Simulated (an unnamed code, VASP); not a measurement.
# Cross-check of GeSe between VASP and the unnamed code

Wanted: the spread between two codes on one cell, functional and k mesh. The structure shown is the end of the unnamed-code relaxation below.

Calculated with the unnamed code; plane waves, with VASP 6.6.1 beside it; PBE with D3(BJ).

## Step 1: The starting structure

It takes space group Pnma (No. 62, orthorhombic). The conventional cell has a = 10.946 Å, b = 3.860 Å, c = 4.465 Å, α = 90.00°, β = 90.00°, γ = 90.00°. Nearest to Se lie 3 Ge at 2.59 to 2.60 Å. Nearest to Ge lie 3 Se at 2.59 to 2.60 Å. Farther neighbours and most contacts between anions are not listed.

## Step 2: unnamed code: relaxation, PBE with D3(BJ)

The unnamed code runs on its PAW soft_1 files.

This run makes the geometry at which the two programs are then compared.

input.yaml reads:

```yaml
crystal:
  lattice:
    - [10.9449420675, 0.0, 0.0]
    - [0.0, 3.87003267, 0.0]
    - [0.0, 0.0, 4.46509082]
  atoms:
    - { symbol: Se, position: [0.8547563, 0.25, 0.4979752] }
    - { symbol: Se, position: [0.1452437, 0.75, 0.5020248] }
    - { symbol: Se, position: [0.6452437, 0.75, 0.9979752] }
    - { symbol: Se, position: [0.3547563, 0.25, 0.0020248] }
    - { symbol: Ge, position: [0.1236143, 0.25, 0.1132236] }
    - { symbol: Ge, position: [0.8763857, 0.75, 0.8867764] }
    - { symbol: Ge, position: [0.3763857, 0.75, 0.6132236] }
    - { symbol: Ge, position: [0.6236143, 0.25, 0.3867764] }
kpoints:
  mp_grid: { grid: [3, 7, 6] }
scf:
  occupations: { method: fermi_dirac, width: 0.02 }
hamiltonian:
  xc: pbe
  pseudopotentials: { kind: paw, paw: { folder: soft_1 } }
  dispersion: d3bj
basis:
  ecutwfc: 600
output:
  forces: true
  stress: true
relax:
  f_tol: 0.005
  max_steps: 70
  cell: { stress_tol: 0.02, p_target: 0, fix: [c, alpha, beta, gamma] }
```

Launch:

```console
$ dft run input.yaml --threads 4 --pin off --max-ram 10240MiB --backend cpu --events-out ev --progress --plain --runs-dir out
```

Numbers of over 12 decimals in the logs are rounded to 6 here.

The program printed:

```text
Engine: dft, aarch64-unknown-linux-gnu
Pseudopotentials: kind: paw
Pseudopotential: Se, paw, valence charge 16, recommended cutoff 420 eV (normal), soft_1/Se.paw
Pseudopotential: Ge, paw, valence charge 14, recommended cutoff 420 eV (normal), soft_1/Ge.paw
Functional definition: PBE
  parameter kappa = 0.804
  parameter beta = 0.066725
  exchange = pbe_x(kappa = kappa, mu = beta*pi^2/3)
  correlation = pbe_c(beta = beta)
Crystal: 8 atoms, lattice volume = 189.129 Å³
Basis set: ecut = 600 eV, 6273 PW (Γ), exchange–correlation on 180×64×72 points (8 copies of the dense FFT grid, shifted against one another)
Bands: 72, of which v1, the nominal top of the filled ones, is band 60 counted from 1 (59 counted from 0)
Symmetry: 8 space group operations
Space group: Pnma (ITA 62), of the structure as read, at distance tolerance 5.7e-5 Å
k-points: 32 of 126
Non-local potential: Se, projectors of the file, l = 0: 2, l = 1: 2, l = 2: 3, l = 3: 1
Non-local potential: Ge, projectors of the file, l = 0: 2, l = 1: 2, l = 2: 3, l = 3: 1
PAW form: soft (Blöchl's): semilocal exchange-correlation on the pseudo side does not see the compensation charge
PAW one-centre angular grid: Se, 590 points (default); XC on 64 Gauss nodes
PAW one-centre angular grid: Ge, 590 points (default); XC on 64 Gauss nodes
Initial density: superposition of atomic densities (chi_scale 0.1, normalization cell, long waves kept (reshape's long-wave potential 0.02 eV rms))
Initial wavefunctions: pseudopotential atomic-orbital guess
Functional: x = pbe(κ = 0.804, μ = 0.219515), c = pbe(β = 0.066725)
SCF iter   1: F=—  HF=-39061.936077 eV  |F-HF|=—  |Δ(HF+E_count)|=         —  Δρ=3.61e-2  dr2=3.34e0  ethr=3.10e-3  ⟨swp⟩=6.1  Hψ=7460  notcnv=0
preconditioner: auto → Resta (q_TF=auto, 2.529 Å⁻¹)  ε∞=4.7  [insulator: Δε(μ)=0.460 eV  Ē_g=8.938 eV  σ=0.020 eV  W_gap=1.00  n_scr=56 (ndim 8)  ℏωp=17.1 eV  f_vac=0.000  D(μ)=0.00/eV (n_scr^D=0)  ε∞_Penn≈4.7]
SCF iter   2: F=—  HF=-39061.226874 eV  |F-HF|=—  |Δ(HF+E_count)|=   7.09e-1  Δρ=1.87e-2  dr2=9.23e-1  ethr=2.79e-3  ⟨swp⟩=2.0  Hψ=2874  notcnv=0  defer=166
SCF iter   3: F=—  HF=-39060.996111 eV  |F-HF|=—  |Δ(HF+E_count)|=   2.31e-1  Δρ=3.55e-3  dr2=3.21e-2  ethr=7.69e-4  ⟨swp⟩=3.8  Hψ=3704  notcnv=0  defer=166
SCF iter   4: F=—  HF=-39060.974009 eV  |F-HF|=—  |Δ(HF+E_count)|=   2.21e-2  Δρ=1.63e-3  dr2=5.03e-3  ethr=2.68e-5  ⟨swp⟩=3.0  Hψ=3852  notcnv=0  defer=166
SCF iter   5: F=—  HF=-39060.976377 eV  |F-HF|=—  |Δ(HF+E_count)|=   2.37e-3  Δρ=3.23e-4  dr2=2.63e-4  ethr=4.19e-6  ⟨swp⟩=2.0  Hψ=3651  notcnv=0  defer=166
SCF iter   6: F=—  HF=-39060.976425 eV  |F-HF|=—  |Δ(HF+E_count)|=   4.86e-5  Δρ=1.46e-4  dr2=4.00e-5  ethr=2.19e-7  ⟨swp⟩=2.0  Hψ=4058  notcnv=0  defer=166
SCF iter   7: F=—  HF=-39060.976484 eV  |F-HF|=—  |Δ(HF+E_count)|=   5.91e-5  Δρ=4.66e-5  dr2=5.21e-6  ethr=3.34e-8  ⟨swp⟩=2.0  Hψ=4220  notcnv=0  defer=166
SCF iter   8: F=—  HF=-39060.976491 eV  |F-HF|=—  |Δ(HF+E_count)|=   6.48e-6  Δρ=1.06e-5  dr2=2.39e-7  ethr=4.34e-9  ⟨swp⟩=3.0  Hψ=4058  notcnv=0  defer=166
SCF iter   9: F=-39060.976491 eV  HF=-39060.976491 eV  |F-HF|=6.45e-9  |Δ(HF+E_count)|=   3.86e-7  Δρ=1.95e-6  dr2=7.48e-9  ethr=8.33e-11  ⟨swp⟩=4.0  Hψ=6912  notcnv=0
[...]
SCF 5 converged in 5 iterations: F = -39060.978832 eV  dr2 = 2.03e-9
relax step   5: F+E_penalty+E_count = -39060.97883158 eV  Δ(F+E_penalty+E_count) = -4.715e-5 eV  max|allowed force component| = 3.007e-4 eV/Å  Δτ_max = 0.0026 Å  P = -0.093 GPa  Ω = 188.667 Å³  energy of the carried Pulay correction = +3.568e-6 eV  fix = [c, alpha, beta, gamma]  reactions: c -0.273 GPa  (5 SCF iters, dr2 threshold 7.56e-9 eV, accepted)
Initial wavefunctions: pseudopotential atomic-orbital guess (no wavefunctions were taken with the density)
iter 1 solved again at ethr=5.02e-8 eV; its pass at ethr=3.10e-3 eV (dr2=6.02e-5 eV) is discarded
SCF iter   1: F=—  HF=-39060.978797 eV  |F-HF|=—  |Δ(HF+E_count)|=         —  Δρ=1.27e-6  dr2=2.55e-9  ethr=5.02e-8  ⟨swp⟩=3.0  Hψ=14326  notcnv=0
eigensolver tolerance schedule: the retry pair's looser diagonalisation over-reported the residual by 23610.73 of it (diagonalisation noise at 0.62 of the residual, at the tolerance the schedule requests for it); recorded, not acted on — ethr = c·dr2/N_el stays at c = 1.0e-1
preconditioner: auto → Resta (q_TF=auto, 2.530 Å⁻¹)  ε∞=4.5  [insulator: Δε(μ)=0.771 eV  Ē_g=9.138 eV  σ=0.020 eV  W_gap=1.00  n_scr=56 (ndim 8)  ℏωp=17.1 eV  f_vac=0.001  D(μ)=0.00/eV (n_scr^D=0)  ε∞_Penn≈4.5]
SCF iter   2: F=—  HF=-39060.978828 eV  |F-HF|=—  |Δ(HF+E_count)|=   3.12e-5  Δρ=7.06e-7  dr2=7.52e-10  ethr=2.12e-12  ⟨swp⟩=2.9  Hψ=4976  notcnv=0
SCF iter   3: F=—  HF=-39060.978828 eV  |F-HF|=—  |Δ(HF+E_count)|=  6.11e-10  Δρ=4.09e-7  dr2=2.74e-10  ethr=1.00e-12  ⟨swp⟩=2.1  Hψ=4226  notcnv=0
SCF iter   4: F=—  HF=-39060.978828 eV  |F-HF|=—  |Δ(HF+E_count)|=  3.13e-10  Δρ=1.03e-7  dr2=1.60e-11  ethr=1.00e-12  ⟨swp⟩=2.0  Hψ=3510  notcnv=0
SCF iter   5: F=-39060.978828 eV  HF=-39060.978828 eV  |F-HF|=7.28e-12  |Δ(HF+E_count)|=  1.46e-11  Δρ=3.87e-8  dr2=2.06e-12  ethr=1.00e-12  ⟨swp⟩=5.0  Hψ=8552  notcnv=0
WARN: dispersion: an atom stands within reach of a switch of its C6 between two reference coordination numbers of its element: through that C6 alone, e_disp changes by 0.025 eV or more while the distances to its neighbours run over a stretch of 0.05 Å that contains this geometry (sites counted from 0 in the run's list of atoms or, in a supercell that it derives, in that cell's: here a list of 8) — site 4 (Ge): coordination number 3.225 (about 3.02 to 3.43 with every neighbour 0.05 Å farther or nearer), switch near 3.408 between the references 2.919 (weight 0.81) and 3.897 (weight 0.19), e_disp changing by some 0.03 eV; [rest of the remark cut]
SCF 6 converged in 5 iterations: F = -39060.978828 eV  dr2 = 2.06e-12
relax step   6: F+E_penalty+E_count = -39060.97882768 eV  Δ(F+E_penalty+E_count) = +3.901e-6 eV  max|allowed force component| = 2.981e-4 eV/Å  Δτ_max = 0.0000 Å  P = -0.093 GPa  Ω = 188.667 Å³  fix = [c, alpha, beta, gamma]  reactions: c -0.273 GPa  stress off target by 6.67e-3 GPa on what of the cell is left free  SCF on the basis re-selected at this cell (its energy is not comparable with the rows above)  (5 SCF iters)
basis re-selected at this cell: Δ(F+E_penalty+E_count) = +3.901e-6 eV, ΔP = +0.000 GPa vs the last step (what re-selecting the basis moved, of the pressure what is left beyond the Pulay correction that the steps carried, after the strain that the cell walked since its last selection, with what the two solves' SCF thresholds leave and, on support functions, any second-order correction that the steps lacked; it is no m [...]
dispersion: the relaxed geometry stands within reach of a switch of an atom's C6, across which e_disp changes (each atom's share, over what another start of this relaxation can change, by strains that relax.cell.fix and crystal.periodic leave, which move a neighbour at the mean distance by 0.05 Å at the most, and each atom moved with its periodic images by 0.025 Å at the most, and none along a coordinate that relax.constraints holds: site 4 (Ge), some 0.03 eV, crossed with nearer neighbours; site 5 (Ge), some 0.03 eV, crossed with nearer neighbours; site 6 (Ge), some 0.03 eV, crossed with nearer neighbours; [rest of the remark cut]
SCF converged after 5 iterations
Free energy (F): -39060.978828 eV
Harris-Foulkes:  -39060.978828 eV  (|F-HF|=7.28e-12)
Internal energy: -39060.978828 eV  (E = F + TS)
E sigma→0 (E₀):  -39060.978828 eV
Fermi energy:    8.424973 eV
--- Per-component energies (eV) ---
  E_band       = -2145.712078
  E_kinetic    = 805.208539
  E_local      = -18996.932990  (includes V_loc(G=0)·N_el)
  E_nonlocal   = -565.689381
  E_hartree    = 9554.248709
  E_xc         = -627.851081
  E_vxc        = -621.556131  (∫ρ·V_xc dr)
  E_paw        = -16549.156151  (= ΣΔE_a)
  E_vpaw       = -1875.239494  (= ΣTr[D̂ρ^β])
  E_aug_tail   = -0.000006  (compensation charges beyond the density's cutoff)
  E_ewald      = -12677.945106
  E_disp       = -2.861362  (pairwise vdW)
  E_smearing   = -0.000000  (= −TS)
  E_closure    = -0.000000  (closes the sum)
  Σ components = -39060.978828   (vs F -39060.978828, Δ=0.00e0)
--- Forces (eV/Å), atoms counted from 1 ---
  atom   1  Se    -0.00027550    -0.00000000    -0.00029812
  atom   2  Se     0.00027550     0.00000000     0.00029812
  atom   3  Se     0.00027550    -0.00000000    -0.00029812
  atom   4  Se    -0.00027550     0.00000000     0.00029812
  atom   5  Ge    -0.00000196    -0.00000000    -0.00004865
  atom   6  Ge     0.00000196     0.00000000     0.00004865
  atom   7  Ge     0.00000196    -0.00000000    -0.00004865
  atom   8  Ge    -0.00000196     0.00000000     0.00004865
  max |Σ_I F_I| component: 0.00e0 eV/Å
--- Stress (GPa, compression-positive) ---
       -0.000969       0.000000      -0.000000
        0.000000      -0.006674      -0.000000
       -0.000000      -0.000000      -0.272739
  P = ⅓ Tr σ = -0.0935 GPa (-0.935 kbar)
--- Relaxed structure (5 steps of the walk, 5 accepted, 1 SCFs on fresh bases) ---
  F+E_penalty+E_count = -39060.97882768 eV   max|allowed force component| = 2.981e-4 eV/Å   (the final SCF, on the basis selected at the relaxed cell)
  cell:  # Å, volume = 188.6670 Å³
    - [10.945891, 0.0, 0.0]
    - [0.0, 3.860243, 0.0]
    - [0.0, 0.0, 4.46509082]
  atoms:
    - { symbol: Se, position: [0.854448, 0.250000, 0.498750] }
    - { symbol: Se, position: [0.145552, 0.750000, 0.501250] }
    - { symbol: Se, position: [0.645552, 0.750000, 0.998750] }
    - { symbol: Se, position: [0.354448, 0.250000, 0.00125008] }
    - { symbol: Ge, position: [0.122889, 0.250000, 0.115805] }
    - { symbol: Ge, position: [0.877111, 0.750000, 0.884195] }
    - { symbol: Ge, position: [0.377111, 0.750000, 0.615805] }
    - { symbol: Ge, position: [0.622889, 0.250000, 0.384195] }
```

Together with a second run for the bands (not shown), it took 89 s on 4 threads of Arm Neoverse V1, shared host.

## Step 3: VASP: single point, PBE with D3(BJ)

The same cell, functional, mesh and smearing now go to VASP, with its own data sets.

Lines of VASP's logs that name or quote its potential files are left out.

INCAR reads:

```
SYSTEM = GeSe
PREC = Accurate
ENCUT = 500
EDIFF = 1E-06
NELM = 120
ISMEAR = -1
SIGMA = 0.02
LREAL = .FALSE.
ALGO = Normal
GGA = PE
IVDW = 12
NBANDS = 49
LORBIT = 11
LWAVE = .FALSE.
LCHARG = .FALSE.
ISIF = 2
LASPH = .TRUE.
GGA_COMPAT = .FALSE.
EFERMI = MIDGAP
KPAR = 2
```

POSCAR reads:

```
GeSe
1.0
   10.9458911390      0.0000000000      0.0000000000
    0.0000000000      3.8602427721      0.0000000000
    0.0000000000      0.0000000000      4.4650908200
Se Ge
4 4
Direct
    0.8544481782      0.2500000000      0.4987499150
    0.1455518218      0.7500000000      0.5012500850
    0.6455518218      0.7500000000      0.9987499150
    0.3544481782      0.2500000000      0.0012500850
    0.1228891052      0.2500000000      0.1158051381
    0.8771108948      0.7500000000      0.8841948619
    0.3771108948      0.7500000000      0.6158051381
    0.6228891052      0.2500000000      0.3841948619
```

KPOINTS reads:

```
Automatic mesh
0
Gamma
3 7 6
0 0 0
```

The projector-augmented-wave data sets are Se and Ge_d (PBE family, release 64).

Launch:

```console
$ mpirun -np 2 vasp_std
```

The program printed:

```text
[banner, memory and clock lines left out]
running    2 mpi-ranks, on    1 nodes
 distrk:  each k-point on    1 cores,    2 groups
 distr:  one band on    1 cores,    1 groups

 POSCAR found type information on POSCAR SeGe
 POSCAR found :  2 types and       8 ions
 LDA part: xc-table for (Slater+PW92), standard interpolation
 POSCAR, INCAR and KPOINTS ok, starting setup
 FFT: planning ... GRIDC
 FFT: planning ... GRID_SOFT
 FFT: planning ... GRID
 WAVECAR not read
 entering main loop
       N       E                     dE             d eps       ncg     rms          rms(c)
DAV:   1     0.897742319226E+03    0.89774E+03   -0.35825E+04  3943   0.336E+03
DAV:   2     0.141517531292E+03   -0.75622E+03   -0.72514E+03  3136   0.930E+02
DAV:   3    -0.204059325169E+02   -0.16192E+03   -0.15459E+03  3609   0.222E+02
DAV:   4    -0.337678816198E+02   -0.13362E+02   -0.13091E+02  3751   0.697E+01
DAV:   5    -0.342157278035E+02   -0.44785E+00   -0.44615E+00  3669   0.130E+01    0.661E+00
DAV:   6    -0.338640857119E+02    0.35164E+00   -0.70368E-01  4411   0.456E+00    0.410E+00
DAV:   7    -0.338556888015E+02    0.83969E-02   -0.29058E-01  3962   0.196E+00    0.114E+00
DAV:   8    -0.338535085989E+02    0.21802E-02   -0.29669E-02  4258   0.132E+00    0.220E-01
DAV:   9    -0.338539346924E+02   -0.42609E-03   -0.41935E-03  3738   0.486E-01    0.805E-02
DAV:  10    -0.338540045904E+02   -0.69898E-04   -0.38461E-04  3658   0.973E-02    0.327E-02
DAV:  11    -0.338540365867E+02   -0.31996E-04   -0.59106E-05  4162   0.561E-02    0.121E-02
DAV:  12    -0.338540324519E+02    0.41349E-05   -0.11978E-05  3292   0.189E-02    0.325E-03
DAV:  13    -0.338540329142E+02   -0.46237E-06   -0.24402E-06  2670   0.896E-03
   1 F= -.36714698E+02 E0= -.36714698E+02  d E =-.106177E-09
```

From OUTCAR (step 3):

```text
ion  position               nearest neighbor table
   1  0.854  0.250  0.499-   8 2.59   6 2.60   6 2.60
   2  0.146  0.750  0.501-   7 2.59   5 2.60   5 2.60
   3  0.646  0.750  0.999-   6 2.59   8 2.60   8 2.60
   4  0.354  0.250  0.001-   5 2.59   7 2.60   7 2.60
   5  0.123  0.250  0.116-   4 2.59   2 2.60   2 2.60
   6  0.877  0.750  0.884-   3 2.59   1 2.60   1 2.60
   7  0.377  0.750  0.616-   2 2.59   4 2.60   4 2.60
   8  0.623  0.250  0.384-   1 2.59   3 2.60   3 2.60

  LATTYP: Found a simple orthorhombic cell.
 ALAT       =     3.8602427721
 B/A-ratio  =     1.1566865308
 C/A-ratio  =     2.8355447533

 Subroutine GETGRP returns: Found  8 space group operations
 (whereof  2 operations were pure point group operations)

The static configuration has the point symmetry S_2 .
 The point group associated with its full space group is D_2h.

 Found     32 irreducible k-points:

   k-points           NKPTS =     32   k-points in BZ     NKDIM =     32   number of bands    NBANDS=     49

   dimension x,y,z NGX =    80 NGY =   28 NGZ =   36
   dimension x,y,z NGXF=   160 NGYF=   56 NGZF=   72

   ENCUT  =  500.0 eV  36.75 Ry    6.06 a.u.  19.96  7.04  8.14*2*pi/ulx,y,z

   NELECT =      80.0000    total number of electrons

 k-points in reciprocal lattice and weights: Automatic mesh
   0.00000000  0.00000000  0.00000000       0.008
   0.33333333  0.00000000  0.00000000       0.016
   0.00000000  0.14285714  0.00000000       0.016
   0.33333333  0.14285714  0.00000000       0.032
   0.00000000  0.28571429  0.00000000       0.016
   0.33333333  0.28571429  0.00000000       0.032
   0.00000000  0.42857143  0.00000000       0.016
   0.33333333  0.42857143  0.00000000       0.032
   0.00000000  0.00000000  0.16666667       0.016
[...]
0.00000000  0.42857143  0.50000000       0.016
   0.33333333  0.42857143  0.50000000       0.032

 average (electrostatic) potential at core
       1 -54.1728       2 -54.1728       3 -54.1728       4 -54.1728       5 -75.1386
       6 -75.1386       7 -75.1386       8 -75.1386

 E-fermi :   4.4875

 k-point     1 :       0.0000    0.0000    0.0000
  band No.  band energies     occupation
    ...
     36       2.2620      2.00000
     37       2.7597      2.00000
     38       3.0848      2.00000
     39       3.2456      2.00000
     40       3.9426      2.00000
     41       4.8695      0.00000
     42       6.7414      0.00000
     43       6.7855      0.00000
     44       6.7897      0.00000
     45       7.1068      0.00000
    ...

 k-point     2 :       0.3333    0.0000    0.0000
  band No.  band energies     occupation
    ...
     36       2.3001      2.00000
     37       2.3283      2.00000
     38       2.6213      2.00000
     39       3.4699      2.00000
     40       3.8211      2.00000
     41       5.9067      0.00000
     42       6.4931      0.00000
     43       6.5730      0.00000
     44       6.8211      0.00000
     45       7.3734      0.00000
    ...

 k-point     3 :       0.0000    0.1429    0.0000
  band No.  band energies     occupation
    ...
     36       2.3011      2.00000
     37       2.4381      2.00000
     38       3.2908      2.00000
     39       3.3041      2.00000
     40       3.7928      2.00000
     41       5.0064      0.00000
     42       6.4243      0.00000
     43       6.7762      0.00000
     44       7.1650      0.00000
     45       7.3198      0.00000
    ...

 Edisp (eV)   -2.86067

  Total       0.02818     0.01530    -0.30351     0.00000    -0.00000     0.00000
  in kB       0.23934     0.12993    -2.57742     0.00000    -0.00000     0.00000
  external pressure =       -0.74 kB  Pullay stress =        0.00 kB

  energy-cutoff  :      500.00
  volume of cell :      188.67
      direct lattice vectors                 reciprocal lattice vectors
    10.945891139  0.000000000  0.000000000     0.091358482  0.000000000  0.000000000
     0.000000000  3.860242772  0.000000000     0.000000000  0.259051065  0.000000000
     0.000000000  0.000000000  4.465090820     0.000000000  0.000000000  0.223959610

 POSITION                                       TOTAL-FORCE (eV/Angst)
 -----------------------------------------------------------------------------------
      9.35270      0.96506      2.22696         0.007954     -0.000000     -0.011658
      1.59319      2.89518      2.23813        -0.007954      0.000000      0.011658
      7.06614      2.89518      4.45951        -0.007954     -0.000000     -0.011658
      3.87975      0.96506      0.00558         0.007954     -0.000000      0.011658
      1.34513      0.96506      0.51708        -0.013546      0.000000     -0.012420
      9.60076      2.89518      3.94801         0.013546     -0.000000      0.012420
      4.12781      2.89518      2.74963         0.013546     -0.000000     -0.012420
      6.81808      0.96506      1.71546        -0.013546     -0.000000      0.012420
 -----------------------------------------------------------------------------------
    total drift:                                0.000000     -0.000000      0.000000

  FREE ENERGIE OF THE ION-ELECTRON SYSTEM (eV)
  ---------------------------------------------------
  free  energy   TOTEN  =       -36.7146979351 eV

  energy  without entropy=      -36.7146979350  energy(sigma->0) =      -36.71469794

 total charge
# of ion       s       p       d       tot
------------------------------------------
    1        1.475   2.308   0.033   3.815
    2        1.475   2.308   0.033   3.815
    3        1.475   2.308   0.033   3.815
    4        1.475   2.308   0.033   3.815
    5        1.313   0.793  10.021  12.127
    6        1.313   0.793  10.021  12.127
    7        1.313   0.793  10.021  12.127
    8        1.313   0.793  10.021  12.127
--------------------------------------------------
tot         11.152  12.402  40.214  63.769

[... 3 further parts left out ...]
```

The run ends at a pressure of -0.07 GPa, with forces up to 0.018 eV/Å.

## Step 4: Comparison

Known differences besides the potentials themselves: the data sets hold 120 valence electrons in the unnamed code (on its PAW soft_1 files) and 80 in VASP; the cutoff is 600 eV in the unnamed code and 500 eV in VASP; the unnamed code's pressure holds a Pulay correction, VASP's none. Total energies have different zeros and are not compared.

Compared:

| quantity | unnamed code | VASP | difference |
| --- | --- | --- | --- |
| pressure (GPa) | -0.09 | -0.07 | -0.02 |
| gap on the k mesh (eV) | 0.771 | 0.764 | +0.007 |

The largest component of a force difference here is 14 meV/Å. A gap on the mesh is an upper bound, since the band edges may lie between its points.

## Step 5: Outcome

```
difference in gap on the k mesh (single point, PBE with D3(BJ)) : 0.0072 eV
r.m.s. force difference (single point, PBE with D3(BJ))         : 9.4 meV/Å
```

What this shows: The r.m.s. force difference is 9.4 meV/Å (single point, PBE with D3(BJ)), within the 12 meV/Å picked in this series as the mark of a large difference. The data sets hold unlike numbers of valence electrons (120 in the unnamed code and 80 in VASP), so part of the differences may come from the potentials. How closely two codes agree says nothing of how well the functional describes the real material.

[Lines on the potential files, build, host, timing and source positions are cut from VASP's logs without a mark.]

[Logs are printed without paths, hosts, clocks, repeated set-up lines and the standing remarks that a program may print on its own settings, such as how far it seeks lower states.]

[Hosts, paths, dates, database ids (printed as entryN), source tags and the programs' standing remarks are cut or masked in the printed files.]

[VASP runs that did not converge can be left out without a line of their own.]
